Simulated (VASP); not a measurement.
# Ba2YReO5 (a cell with a defect) in VASP: further runs

Runs on Ba2YReO5 (a cell with a defect). Level: PBE. Tasks: single point.

Program: VASP 6.6.1. These are calculated values, not measurements. Logs are shortened: lines on timing, memory, paths and dates and some standing lists are left out, and cuts for length are marked.

## (1) The structure

The cell holds a defect, 9 atoms: a = 5.845 Å, b = 5.845 Å, c = 5.845 Å, α = 60.00°, β = 60.00°, γ = 60.00°.

## (2) Single point, PBE

File INCAR:

```
PREC     = Accurate       # precision mode
ENCUT    = 520            # plane-wave cutoff, eV
EDIFF    = 1E-6           # SCF threshold, eV
ISMEAR   = 1              # smearing method
SIGMA    = 0.15           # smearing width, eV
LREAL    = F              # projectors in reciprocal space
LASPH    = T              # aspherical terms in the spheres
NELM     = 100            # most SCF steps
ALGO     = Normal         # electronic algorithm
ISIF     = 2              # what is computed and relaxed
LWAVE    = F              # write WAVECAR
LCHARG   = F              # write CHGCAR
GGA      = PE             # functional
NBANDS   = 44             # bands
```

File KPOINTS:

```
regular mesh
0
Gamma
  3 3 3
```

File POSCAR:

```
Ba2YReO5
1.0
    0.0000000000      4.1328480000      4.1328480000
    4.1328480000      0.0000000000      4.1328480000
    4.1328480000      4.1328480000      0.0000000000
Ba Y O Re
2 1 5 1
Direct
    0.2469921468      0.2562620256      0.2533267616
    0.7593314586      0.7442551722      0.7415795355
    0.5052448094      0.4968060766      0.5006668525
    0.7494042849      0.2445052419      0.2309296156
    0.2272730572      0.7665769465      0.7528917105
    0.7502250264      0.2244106243      0.7735733325
    0.2733030588      0.1674293369      0.8299066407
    0.7473893306      0.7711847859      0.2268478057
    0.0054150310     -0.0034681895      0.0009493453
```

Potentials or basis: VASP PAW PBE potentials, release 64 (Ba_sv, Y_sv, O, Re).

Started as:

```
$ cat potpaw_PBE.64/Ba_sv/POTCAR potpaw_PBE.64/Y_sv/POTCAR potpaw_PBE.64/O/POTCAR potpaw_PBE.64/Re/POTCAR > POTCAR
$ mpirun -np 1 vasp_std > vasp.out
```

OUTCAR:

```text
PREC = Accurate
   ENCUT = 520
   EDIFF = 1E-6
   ISMEAR = 1
   LREAL = F
   LASPH = T
   NELM = 100
   ISIF = 2
   GGA = PE

 ion  position               nearest neighbor table
   1  0.247  0.256  0.253-   7 2.69   4 2.84   6 2.88   8 2.88   5 2.89   5 2.96   8 2.97   6 2.98
                             4 3.01   7 3.22   9 3.53   3 3.54   3 3.56   9 3.57   3 3.59   9 3.60
   2  0.759  0.744  0.742-   7 2.69   5 2.84   6 2.88   8 2.88   4 2.89   4 2.96   8 2.97   6 2.98
                             5 3.01   7 3.22   9 3.53   3 3.54   3 3.56   9 3.57   3 3.59   9 3.60
   3  0.505  0.497  0.501-   8 2.14   6 2.14   5 2.16   4 2.16   7 2.35   1 3.54   2 3.54   2 3.56
                             1 3.56   2 3.59   1 3.59   2 3.62   1 3.62
   4  0.749  0.245  0.231-   9 1.98   3 2.16   1 2.84   2 2.89   2 2.96   1 3.01
   5  0.227  0.767  0.753-   9 1.98   3 2.16   2 2.84   1 2.89   1 2.96   2 3.01
   6  0.750  0.224  0.774-   9 2.00   3 2.14   1 2.88   2 2.88   2 2.98   1 2.98
   7  0.273  0.167  0.830-   9 1.86   3 2.35   2 2.69   1 2.69   1 3.22   2 3.22
   8  0.747  0.771  0.227-   9 2.00   3 2.14   1 2.88   2 2.88   2 2.97   1 2.97
   9  0.005  0.997  0.001-   7 1.86   4 1.98   5 1.98   6 2.00   8 2.00   1 3.53   2 3.53   1 3.57
                             2 3.57   1 3.60   2 3.60   2 3.62   1 3.62

  LATTYP: Found a face centered cubic cell.
 ALAT       =     8.2656960000

  Lattice vectors:

 A1 = (   0.0000000000,   4.1328480000,   4.1328480000)
 A2 = (   4.1328480000,   0.0000000000,   4.1328480000)
 A3 = (   4.1328480000,   4.1328480000,   0.0000000000)

Analysis of symmetry for initial positions (statically):
=====================================================================
 Subroutine PRICEL returns:
 Original cell was already a primitive cell.

 Routine SETGRP: Setting up the symmetry group for a
 face centered cubic supercell.

 Subroutine GETGRP returns: Found  1 space group operations
 (whereof  1 operations were pure point group operations)
 out of a pool of 48 trial point group operations.

The static configuration has the point symmetry C_1 .

Analysis of symmetry for dynamics (positions and initial velocities):
=====================================================================
 Subroutine PRICEL returns:
 Original cell was already a primitive cell.

 Routine SETGRP: Setting up the symmetry group for a
 face centered cubic supercell.

 Subroutine GETGRP returns: Found  1 space group operations
 (whereof  1 operations were pure point group operations)
 out of a pool of 48 trial point group operations.

The dynamic configuration has the point symmetry C_1 .

 Subroutine INISYM returns: Found  1 space group operations
 (whereof  1 operations are pure point group operations),
 and found     1 'primitive' translations

----------------------------------------------------------------------------------------

                                     Primitive cell

  volume of cell :     141.1817

  direct lattice vectors                    reciprocal lattice vectors
     0.000000000  4.132848000  4.132848000    -0.120981948  0.120981948  0.120981948
     4.132848000  0.000000000  4.132848000     0.120981948 -0.120981948  0.120981948
     4.132848000  4.132848000  0.000000000     0.120981948  0.120981948 -0.120981948

  length of vectors
     5.844729693  5.844729693  5.844729693     0.209546880  0.209546880  0.209546880

  position of ions in fractional coordinates (direct lattice)
     0.246992147  0.256262026  0.253326762
     0.759331459  0.744255172  0.741579536
     0.505244809  0.496806077  0.500666852
     0.749404285  0.244505242  0.230929616
     0.227273057  0.766576947  0.752891711
     0.750225026  0.224410624  0.773573332
     0.273303059  0.167429337  0.829906641
     0.747389331  0.771184786  0.226847806
     0.005415031  0.996531811  0.000949345

  ion indices of the primitive-cell ions
   primitive index   ion index
                 1           1
                 2           2
                 3           3
                 4           4
                 5           5
                 6           6
                 7           7
                 8           8
                 9           9

----------------------------------------------------------------------------------------

 KPOINTS: regular mesh

Automatic generation of k-mesh.
 Grid dimensions read from file:
 generate k-points for:    3    3    3

 Generating k-lattice:

  Cartesian coordinates                     Fractional coordinates (reciprocal lattice)
    -0.040327316  0.040327316  0.040327316     0.333333333  0.000000000  0.000000000
     0.040327316 -0.040327316  0.040327316     0.000000000  0.333333333  0.000000000
     0.040327316  0.040327316 -0.040327316     0.000000000  0.000000000  0.333333333

  Length of vectors
     0.069848960  0.069848960  0.069848960

  Shift w.r.t. Gamma in fractional coordinates (k-lattice)
     0.000000000  0.000000000  0.000000000

 Subroutine IBZKPT returns following result:
 ===========================================

 Found     14 irreducible k-points:

 Following reciprocal coordinates:
            Coordinates               Weight
  0.000000  0.000000  0.000000      1.000000
  0.333333  0.000000  0.000000      2.000000
  0.000000  0.333333  0.000000      2.000000
  0.000000  0.000000  0.333333      2.000000
  0.333333  0.333333  0.333333      2.000000
  0.333333  0.333333  0.000000      2.000000
  0.000000  0.333333  0.333333      2.000000
  0.333333  0.000000  0.333333      2.000000
 -0.333333  0.333333  0.000000      2.000000
  0.000000 -0.333333  0.333333      2.000000
  0.333333  0.000000 -0.333333      2.000000
  0.333333  0.333333 -0.333333      2.000000
 -0.333333  0.333333 -0.333333      2.000000
  0.333333 -0.333333 -0.333333      2.000000
   k-points           NKPTS =     14   k-points in BZ     NKDIM =     14   number of bands    NBANDS=     44
   number of dos      NEDOS =    301   number of ions     NIONS =      9
   total plane-waves  NPLWV = 110592
   dimension x,y,z NGX =    48 NGY =   48 NGZ =   48
   dimension x,y,z NGXF=    96 NGYF=   96 NGZF=   96
   ions per type =               2   1   5   1
   NGX,Y,Z   is equivalent  to a cutoff of  13.65, 13.65, 13.65 a.u.
   NGXF,Y,Z  is equivalent  to a cutoff of  27.31, 27.31, 27.31 a.u.
 SYSTEM =  unknown system
   PREC   = accura    normal or accurate (medium, high low for compatibility)
   ISTART =      0    job   : 0-new  1-cont  2-samecut
   ICHARG =      2    charge: 1-file 2-atom 10-const
   ISPIN  =      1    spin polarized calculation?
   LNONCOLLINEAR =      F non collinear calculations
   LSORBIT =      F    spin-orbit coupling
   LASPH  =      T    aspherical Exc in radial PAW
   ENCUT  =  520.0 eV  38.22 Ry    6.18 a.u.  10.87 10.87 10.87*2*pi/ulx,y,z
   NELM   =    100;   NELMIN=  2; NELMDL= -5     # of ELM steps
   EDIFF  = 0.1E-05   stopping-criterion for ELM
[... 8 lines left out ...]
   TEBEG  =    0.0;   TEEND  =   0.0 temperature during run
   PSTRESS=    0.0 pullay stress
   NELECT =      68.0000    total number of electrons
   NUPDOWN=      -1.0000    fix difference up-down
   EMIN   =  10.00;   EMAX   =-10.00  energy-range for DOS
   EFERMI =   0.00;   METHOD = LEGACY
   ISMEAR =     1;   SIGMA  =   0.15  broadening in eV -4-tet -1-fermi 0-gaus
   EFERMI_NEDOS =   21; number of points for ismear=-14 and -15
   IALGO  =     38    algorithm
   IMIX   =      4    mixing-type and parameters
     AMIX     =   0.40;   BMIX     =  1.00
     AMIX_MAG =   1.60;   BMIX_MAG =  1.00
  volume/ion in A,a.u.               =      15.69       105.86
  Fermi-wavevector in a.u.,A,eV,Ry     =   1.283271  2.425031 22.405862  1.646784
  Thomas-Fermi vector in A             =   2.415534
   LORBIT       =      0    0 simple, 1 ext, 2 COOP (PROOUT), +10 PAW based schemes
   GGA     = PE    functional components
   LHFCALC =     F    Hartree Fock is set to
   AEXX    =    0.0000 exact exchange contribution
   IVDW    =     0    specifies the selected vdW correction
   LEPSILON=     F    determine dielectric tensor
   LRPA    =     F    only Hartree local field effects (RPA)
 non-spin polarized calculation
 Methfessel and Paxton  Order N= 1 SIGMA  =   0.15
  energy-cutoff  :      520.00
  volume of cell :      141.18
 maximum number of plane-waves:      3839
 NGX is ok and might be reduce to    48
   NGX = 21   NGY = 21   NGZ = 21

 number of electron      68.0000001 magnetization

 Free energy of the ion-electron system (eV)
  ---------------------------------------------------
  ext. energy  EPLUGINS =         0.00000000
  ---------------------------------------------------
  free energy    TOTEN  =       -67.67184076 eV

  energy without entropy =      -67.67579791  energy(sigma->0) =      -67.67315981

 E-fermi :   5.1039     XC(G=0): -10.7130

 val. band max:        5.0040048952   @ k =   0.3333   0.3333  -0.3333
 cond. band min:       5.1304091460   @ k =  -0.3333   0.3333  -0.3333
 fundamental gap:      0.1264042508
 Fermi energy:         5.1039203831

 k-point     1 :       0.0000    0.0000    0.0000
  band No.  band energies     occupation
      1     -37.0968      2.00000
      2     -22.8228      2.00000
      3     -22.6613      2.00000
      4     -17.7914      2.00000
      5     -17.7373      2.00000
      6     -17.6094      2.00000
[... 36 lines left out ...]
     43       8.6910      0.00000
     44       8.7624      0.00000

 k-point     2 :       0.3333    0.0000    0.0000
  band No.  band energies     occupation
      1     -37.0967      2.00000
      2     -22.7802      2.00000
      3     -22.6974      2.00000
      4     -17.8158      2.00000
      5     -17.7624      2.00000
      6     -17.6113      2.00000
[... 556 lines left out ...]
 k-point    14 :       0.3333   -0.3333   -0.3333
  band No.  band energies     occupation
      1     -37.0966      2.00000
      2     -22.7381      2.00000
      3     -22.7351      2.00000
      4     -17.7845      2.00000
      5     -17.7718      2.00000
      6     -17.6183      2.00000
[... 36 lines left out ...]
     43       9.3644      0.00000
     44       9.5223      0.00000

------------------------ aborting loop because EDIFF is reached ----------------------------------------

  FORCE on cell =-STRESS in cart. coord.  units (eV):
  Direction    XX          YY          ZZ          XY          YZ          ZX
  --------------------------------------------------------------------------------------
  -------------------------------------------------------------------------------------
  Total       10.1856826      4.8802187      7.1671837     -0.0046903      2.9774755     -0.0036303
  in kB      115.5905754     55.3823744     81.3356279     -0.0532271     33.7894009     -0.0411974
  external PRESSURE =      84.1028592 kB  Pullay stress =       0.0000000 kB

 VOLUME and BASIS-vectors are now :
 -----------------------------------------------------------------------------
  energy-cutoff  :      520.00
  volume of cell :      141.18
      direct lattice vectors                 reciprocal lattice vectors
     0.000000000  4.132848000  4.132848000    -0.120981948  0.120981948  0.120981948
     4.132848000  0.000000000  4.132848000     0.120981948 -0.120981948  0.120981948
     4.132848000  4.132848000  0.000000000     0.120981948  0.120981948 -0.120981948

 POSITION                                       TOTAL-FORCE (eV/Angst)
 -----------------------------------------------------------------------------------
      2.10605      2.06774      2.07987        -0.011690      0.048383     -0.078031
      6.14073      6.20304      6.21409         0.002986      0.034317     -0.085269
      4.12240      4.15728      4.14132         0.003361      0.079324     -0.064419
      1.96490      4.05157      4.10768         0.265018      0.124776      0.046128
      6.27973      4.05087      4.10743        -0.247206      0.120322      0.036756
      4.12452      6.29763      4.02802        -0.005727     -0.239592     -0.026116
      4.12184      4.55940      1.82148         0.000709     -0.524820      0.704700
      4.12472      4.02637      6.27604        -0.010458      0.095368     -0.237183
      4.12244      0.02630      4.14089         0.003007      0.261923     -0.296567
 -----------------------------------------------------------------------------------
    total drift:                               -0.000388     -0.000101      0.000341

  FREE ENERGIE OF THE ION-ELECTRON SYSTEM (eV)
  ---------------------------------------------------
  free  energy   TOTEN  =       -67.6718407608 eV

  energy  without entropy=      -67.6757979071  energy(sigma->0) =      -67.67315981
```

Run time: 77 s. Hardware: 1 thread of Intel Xeon 6975P-C (Granite Rapids), shared host; peak memory 0.39 GiB.

Results:

- Free energy: -67.6718 eV
- Pressure: 8.4 GPa
- Largest force: 0.879 eV/Å
- Band gap on the k mesh: none (metal or under the smearing width)

Forces on the atoms (eV/Å):
```
Ba  -0.012  0.048 -0.078
Ba   0.003  0.034 -0.085
Y    0.003  0.079 -0.064
O    0.265  0.125  0.046
O   -0.247  0.120  0.037
O   -0.006 -0.240 -0.026
O    0.001 -0.525  0.705
O   -0.010  0.095 -0.237
Re   0.003  0.262 -0.297
```

Levels at points of the mesh, in eV from the Fermi level:
```
           k point  band 31  band 32  band 33  band 34  band 35  band 36  band 37  band 38
(0.00, 0.00, 0.00)    -3.08    -2.89    -1.57    -0.55    -0.21    -0.15     1.78     2.12
```

Caveat: the k mesh is coarse (spacing up to 0.44 Å⁻¹), so the values aren't converged.

## (3) Single point, PBE

File INCAR:

```
SYSTEM = Ba2YReO5
PREC = Accurate
ENCUT = 520
EDIFF = 1E-6
ISMEAR = 1
SIGMA = 0.15
LREAL = .FALSE.
LASPH = .TRUE.
NELM = 100
ALGO = Normal
ISIF = 2
LWAVE = .FALSE.
LCHARG = .FALSE.
GGA = PE
NBANDS = 44
```

File KPOINTS:

```
Automatic mesh
0
G
  3 3 3
  0 0 0
```

File POSCAR:

```
Ba2YReO5
1.0
    0.0000000000      4.1328480000      4.1328480000
    4.1328480000      0.0000000000      4.1328480000
    4.1328480000      4.1328480000      0.0000000000
Ba Y O Re
2 1 5 1
Direct
    0.2446084395      0.2603823078      0.2605787825
    0.7697194525      0.7364832919      0.7367504200
    0.5092934703      0.4966116586      0.5009244231
    0.7315329526      0.2446127949      0.2356332727
    0.2145562818      0.7619708008      0.7528683610
    0.7487555797      0.2259441915      0.7720092779
    0.3015108468      0.0872835149      0.9093979503
    0.7394198867      0.7735409093      0.2244899885
    0.0066905437     -0.0017068133     -0.0007362961
```

Potentials or basis: VASP PAW PBE potentials, release 64 (Ba_sv, Y_sv, O, Re).

Started as:

```
$ cat potpaw_PBE.64/Ba_sv/POTCAR potpaw_PBE.64/Y_sv/POTCAR potpaw_PBE.64/O/POTCAR potpaw_PBE.64/Re/POTCAR > POTCAR
$ mpirun -np 1 vasp_std > vasp.out
```

Run time: 72 s. Hardware: 1 thread of Intel Xeon 6975P-C (Granite Rapids), shared host; peak memory 0.39 GiB.

The run converged. Its results:

- Free energy: -67.2131 eV
- Pressure: 9.4 GPa
- Largest force: 1.015 eV/Å
- Band gap on the k mesh: 0.19 eV, direct

Forces on the atoms (eV/Å):
```
Ba   0.079  0.121 -0.057
Ba  -0.059  0.082 -0.092
Y   -0.005  0.073 -0.096
O    0.237  0.117  0.018
O   -0.231  0.104 -0.003
O   -0.007 -0.102 -0.025
O    0.007 -0.539  0.860
O   -0.013  0.085 -0.249
Re  -0.008  0.059 -0.355
```

Stress tensor (GPa, compression positive):
```
13.62  0.01  0.00
 0.01  7.07  6.52
 0.00  6.52  7.50
```

Levels at points of the mesh, in eV from the valence-band top:
```tsv
k point	band 32	band 33	band 34	band 35	band 36	band 37
(0.00, 0.00, 0.00)	-2.87	-1.24	-0.52	0.25	0.58	1.27
```

Caveat: the k mesh is coarse (spacing up to 0.44 Å⁻¹), so the values aren't converged; spin-orbit coupling is left out, which moves the levels of the heavy elements. Expect the measured gap to be larger: semilocal functionals such as PBE lack the derivative discontinuity.

## (4) Single point, PBE

File INCAR:

```
SYSTEM = Ba2YReO5
  PREC = Accurate
  ENCUT = 520
  EDIFF = 1E-6
  ISMEAR = 1
  SIGMA = 0.15
  LREAL = .FALSE.
  LASPH = .TRUE.
  NELM = 100
  ALGO = Fast
  ISIF = 2
  LWAVE = .FALSE.
  LCHARG = .FALSE.
  GGA = PE
  NBANDS = 44
```

File KPOINTS:

```
regular mesh
0
G
  3 3 3
  0 0 0
```

File POSCAR:

```
Ba2YReO5
1.0
    0.0000000000      4.1328480000      4.1328480000
    4.1328480000      0.0000000000      4.1328480000
    4.1328480000      4.1328480000      0.0000000000
Ba Y O Re
2 1 5 1
Direct
    0.2420030933      0.2653010708      0.2623166882
    0.7741352936      0.7344657970      0.7314884312
    0.5112675327      0.5002876951      0.4971097413
    0.7263418592      0.2423792261      0.2393079784
    0.2111053927      0.7581487391      0.7549930460
    0.7419734527      0.2272695487      0.7706604501
    0.3118331475     -0.0001567926      0.9965793564
    0.7415186815      0.7743418098      0.2235439097
    0.0074186130      0.0002453514     -0.0028389624
```

Started as:

```
$ cat potpaw_PBE.64/Ba_sv/POTCAR potpaw_PBE.64/Y_sv/POTCAR potpaw_PBE.64/O/POTCAR potpaw_PBE.64/Re/POTCAR > POTCAR
$ mpirun -np 1 vasp_std > vasp.out
```

It took 7.5 min on 1 thread of Intel Xeon 6975P-C (Granite Rapids), shared host; peak memory 0.4 GiB.

It converged, with:

| Item | Value |
| --- | --- |
| Free energy | -66.9468 eV |
| Pressure | 10.2 GPa |
| Largest force | 0.321 eV/Å |
| Band gap on the k mesh | 0.31 eV, indirect (least direct gap 0.32 eV) |

Forces in eV/Å, atoms in the order of the input:
```
Ba   0.184  0.059  0.062
Ba  -0.155  0.018  0.021
Y   -0.007  0.007  0.011
O    0.236  0.023  0.023
O   -0.229  0.001  0.001
O   -0.013 -0.148 -0.018
O    0.004  0.226  0.229
O   -0.012 -0.007 -0.153
Re  -0.006 -0.179 -0.175
```

Stress tensor (GPa, compression positive):
```
14.69  0.01  0.01
 0.01  8.02  7.61
 0.01  7.61  7.98
```

Levels at points of the mesh, in eV from the valence-band top:
| k point | band 32 | band 33 | band 34 | band 35 | band 36 | band 37 |
| --- | --- | --- | --- | --- | --- | --- |
| (0.00, 0.00, 0.00) | -2.82 | -0.99 | -0.45 | 0.52 | 0.95 | 1.10 |

Caveat: the k mesh is coarse (spacing up to 0.44 Å⁻¹), so the values aren't converged; spin-orbit coupling is left out, which moves the levels of the heavy elements.
